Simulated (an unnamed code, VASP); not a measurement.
# Cross-check of TaS2 between VASP and the unnamed code, part 2 of 2

Wanted: the spread between two codes on one cell, functional and k mesh. Of the first pair: The structure shown is the start of the unnamed-code relaxation below; VASP solves that cell, so the two are compared at the walk's first step.

VASP 6.6.1 and the unnamed code.

So far: The structure; the unnamed code: relaxation, PBE; VASP: single point, PBE, start cell, pair 1.

### 3. VASP: single point, PBE, start cell, pair 1 (continued)

Level of this step: PBE; plane waves and PAW (Ta_pv, S) (VASP).

Numbers of over 12 decimals in the logs are rounded to 6 here.

Parts of OUTCAR (step 3):

```text
ion  position               nearest neighbor table
   1  0.000  0.000  0.316-   3 2.46   3 2.46   2 2.46   3 2.46   2 2.46   2 2.46
   2  0.333  0.667  0.368-   1 2.46   1 2.46   1 2.46
   3  0.333  0.667  0.265-   1 2.46   1 2.46   1 2.46

  LATTYP: Found a hexagonal cell.
 ALAT       =     3.3221810000
 C/A-ratio  =     9.0220821804

 Subroutine GETGRP returns: Found 12 space group operations
 (whereof  6 operations were pure point group operations)

The static configuration has the point symmetry C_3v.
 The point group associated with its full space group is D_3h.

 Found     12 irreducible k-points:

   k-points           NKPTS =     12   k-points in BZ     NKDIM =     12   number of bands    NBANDS=     17

   dimension x,y,z NGX =    24 NGY =   24 NGZ =  196
   dimension x,y,z NGXF=    48 NGYF=   48 NGZF=  392

   ENCUT  =  400.0 eV  29.40 Ry    5.42 a.u.   5.42  5.42 48.88*2*pi/ulx,y,z

   NELECT =      23.0000    total number of electrons

 k-points in reciprocal lattice and weights: Automatic mesh
   0.00000000  0.00000000  0.00000000       0.012
   0.11111111 -0.00000000  0.00000000       0.074
   0.22222222  0.00000000  0.00000000       0.074
   0.33333333  0.00000000  0.00000000       0.074
   0.44444444  0.00000000  0.00000000       0.074
   0.11111111  0.11111111  0.00000000       0.074
   0.22222222  0.11111111  0.00000000       0.148
   0.33333333  0.11111111  0.00000000       0.148
   0.44444444  0.11111111  0.00000000       0.074
   0.22222222  0.22222222  0.00000000       0.074
   0.33333333  0.22222222  0.00000000       0.148
   0.33333333  0.33333333  0.00000000       0.025

 dipolmoment           0.000000      0.000000      0.000006 electrons x Angstroem

 average (electrostatic) potential at core
       1 -46.6487       2 -94.8620       3 -94.8620

 E-fermi :  -3.7799

 k-point     1 :       0.0000    0.0000    0.0000
  band No.  band energies     occupation
    ...
      7      -6.2853      2.00000
      8      -6.2853      2.00000
      9      -5.2686      2.00000
     10      -5.1181      2.00000
     11      -5.1181      2.00000
     12      -2.6794      0.00000
     13      -0.4641      0.00000
     14      -0.4641      0.00000
     15      -0.3154      0.00000
     16      -0.3154      0.00000
    ...

 k-point     2 :       0.1111   -0.0000    0.0000
  band No.  band energies     occupation
    ...
      7      -6.7831      2.00000
      8      -6.1283      2.00000
      9      -5.9326      2.00000
     10      -5.3879      2.00000
     11      -4.8114      2.00000
     12      -2.8773      0.00000
     13      -0.5723      0.00000
     14      -0.5188      0.00000
     15      -0.4271      0.00000
     16      -0.0970      0.00000
    ...

 k-point     3 :       0.2222    0.0000    0.0000
  band No.  band energies     occupation
    ...
      7      -7.7187      2.00000
      8      -6.7974      2.00000
      9      -5.9375      2.00000
     10      -5.7357      2.00000
     11      -4.9170      2.00000
     12      -3.5360      0.01510
     13      -0.6373      0.00000
     14      -0.5728      0.00000
     15      -0.2085      0.00000
     16       0.6562      0.00000
    ...

  Total        1.0224246      1.0224245      1.3955933      0.0000002      0.0000000      0.0000000
  in kB        5.7178746      5.7178741      7.8048076      0.0000010      0.0000000      0.0000000
  external PRESSURE =       6.4135188 kB  Pullay stress =       0.0000000 kB

  energy-cutoff  :      400.00
  volume of cell :      286.49
      direct lattice vectors                 reciprocal lattice vectors
     3.322181000  0.000000000  0.000000000     0.301007079  0.173786475  0.000000000
    -1.661090000  2.877093000  0.000000000     0.000000000  0.347573054  0.000000000
     0.000000000  0.000000000 29.972990000     0.000000000  0.000000000  0.033363371

 POSITION                                       TOTAL-FORCE (eV/Angst)
 -----------------------------------------------------------------------------------
      0.00000      0.00000      9.48083        -0.000000      0.000000     -0.000000
     -0.00000      1.91806     11.02408         0.000000     -0.000000      0.460057
     -0.00000      1.91806      7.93759         0.000000     -0.000000     -0.460057
 -----------------------------------------------------------------------------------
    total drift:                                0.000343     -0.000000     -0.000768

  FREE ENERGIE OF THE ION-ELECTRON SYSTEM (eV)
  ---------------------------------------------------
  free  energy   TOTEN  =       -23.2131461641 eV

  energy  without entropy=      -23.1937963644  energy(sigma->0) =      -23.20347126

 vacuum level on the upper side and lower side of the slab         2.145         2.145

 total charge
# of ion       s       p       d       tot
------------------------------------------
    1        0.301   6.220   2.311   8.832
    2        1.351   2.393   0.000   3.744
    3        1.351   2.393   0.000   3.744
--------------------------------------------------
tot          3.003  11.005   2.311  16.320

[... 3 further parts left out ...]
```

### 4. Side by side

Known differences besides the potentials themselves: the unnamed code cuts the interaction across the vacuum, VASP repeats the sheet with a dipole correction (LDIPOL); the data sets hold 25 valence electrons in the unnamed code (on its default PAW (the set named soft_2) files) and 23 in VASP; the cutoff is 420 eV in the unnamed code and 400 eV in VASP. Total energies have different zeros and are not compared.

Forces (eV/Å; atoms numbered as in POSCAR):

| atom | unnamed code x, y, z | VASP x, y, z |
| --- | --- | --- |
| Ta1 | 0.000, 0.000, 0.000 | 0.000, 0.000, 0.000 |
| S2 | 0.000, 0.000, 0.453 | 0.000, 0.000, 0.460 |
| S3 | 0.000, 0.000, -0.453 | 0.000, 0.000, -0.460 |

The forces differ by 3.1 meV/Å r.m.s., which is 1.4 % of the r.m.s. force of 0.217 eV/Å (both taken over all components). Where the cell holds vacuum, a pressure given here is an average over it and none of the material.

### 5. The unnamed code: relaxation, PBE

This run makes the geometry at which the two programs are then compared.

The structure compared here is the end of the unnamed-code relaxation.

This is the run of step 2 again, met here at its other cell.

### 6. VASP: single point, PBE, relaxed cell, pair 2

The same cell, functional, mesh and smearing now go to VASP, with its own data sets.

INCAR reads:

```
SYSTEM = TaS2
PREC = Accurate
ENCUT = 400
EDIFF = 1E-06
NELM = 120
ISMEAR = -1
SIGMA = 0.05
LREAL = .FALSE.
ALGO = Normal
GGA = PE
NBANDS = 17
LASPH = .TRUE.
LORBIT = 11
LWAVE = .FALSE.
LCHARG = .FALSE.
ISIF = 2
LDIPOL = .TRUE.
IDIPOL = 3
DIPOL = 0.5 0.5 0.316
LVHAR = .TRUE.
GGA_COMPAT = .FALSE.
NELMDL = -8
```

POSCAR reads:

```
TaS2
1.0
    3.3416040828      0.0000000000      0.0000000000
   -1.6708020414      2.8939140251      0.0000000000
    0.0000000000      0.0000000000     29.9729904347
Ta S
1 2
Direct
    0.0000000000      0.0000000000      0.3163125278
    0.3333333333      0.6666666667      0.3684305438
    0.3333333333      0.6666666667      0.2641945118
```

KPOINTS reads:

```
Automatic mesh
0
Gamma
9 9 1
0 0 0
```

PAW data sets: Ta_pv and S (PBE family, release 64).

Launch:

```sh
mpirun -np 1 vasp_std
```

What it wrote:

```text
[... set-up lines as in an earlier step ...]
 entering main loop
       N       E                     dE             d eps       ncg     rms          rms(c)
DAV:   1     0.125218117296E+03    0.12522E+03   -0.90768E+03   520   0.788E+02
DAV:   2    -0.103556469658E+02   -0.13557E+03   -0.13320E+03   541   0.185E+02
DAV:   3    -0.246352513826E+02   -0.14280E+02   -0.14228E+02   588   0.610E+01
DAV:   4    -0.248502339440E+02   -0.21498E+00   -0.21441E+00   581   0.892E+00
[...]
DAV:  25    -0.232279219782E+02   -0.13121E-05   -0.24552E-08   322   0.542E-04    0.258E-04
DAV:  26    -0.232279229836E+02   -0.10054E-05   -0.21176E-08   349   0.386E-04    0.153E-04
DAV:  27    -0.232279231835E+02   -0.19984E-06   -0.12726E-09   231   0.153E-04
   1 F= -.23227923E+02 E0= -.23218065E+02  d E =-.197172E-01
```

OUTCAR, selected parts (step 6):

```text
  Total       -0.0089895     -0.0089895     -0.0068709      0.0000000      0.0000000      0.0000000
  in kB       -0.0496908     -0.0496908     -0.0379798      0.0000000      0.0000000      0.0000000
  external PRESSURE =      -0.0457871 kB  Pullay stress =       0.0000000 kB

 POSITION                                       TOTAL-FORCE (eV/Angst)
 -----------------------------------------------------------------------------------
      0.00000      0.00000      9.48083         0.000000     -0.000000      0.000000
     -0.00000      1.92928     11.04297        -0.000000      0.000000      0.005382
     -0.00000      1.92928      7.91870        -0.000000     -0.000000     -0.005382
 -----------------------------------------------------------------------------------
    total drift:                                0.000000     -0.000000      0.000045

  FREE ENERGIE OF THE ION-ELECTRON SYSTEM (eV)
  ---------------------------------------------------
  free  energy   TOTEN  =       -23.2279231835 eV

  energy  without entropy=      -23.2082059831  energy(sigma->0) =      -23.21806458

[... 1 part as in an earlier step ...]

[... 2 further parts left out ...]
[key lines of the parts left out:]
E-fermi :  -3.7928
```

### 7. Differences

What differs besides the data sets and the points named for the pairs above, as far as they apply: the data sets hold 25 valence electrons in the unnamed code (on its default PAW (the set named soft_2) files) and 23 in VASP. Total energies have different zeros and are not compared.

The largest component of a force difference here is 5 meV/Å. Where the cell holds vacuum, a pressure given here is an average over it and none of the material.

### 8. Results

```
r.m.s. force difference (single point, PBE, start cell, pair 1)   : 1.4 % of the r.m.s. force
r.m.s. force difference (single point, PBE, relaxed cell, pair 2) : 2.6 meV/Å
```

**Reading.** The r.m.s. force difference is 1.4 % of the r.m.s. force (single point, PBE, start cell, pair 1), within the 3 % picked in this series as the mark of a large difference. The data sets hold unlike numbers of valence electrons (25 in the unnamed code and 23 in VASP), so part of the differences may come from the potentials. Such differences can come from data sets, numerical settings and the points named under the comparisons, not from the functional's error against experiment.

[Lines on the potential files, build, host, timing and source positions are cut from VASP's logs without a mark.]

[Logs are printed without paths, hosts, clocks, repeated set-up lines and the standing remarks that a program may print on its own settings, such as how far it seeks lower states.]

[Hosts, paths, dates, database ids (printed as entryN), source tags and the programs' standing remarks are cut or masked in the printed files.]

[VASP runs that did not converge can be left out without a line of their own.]
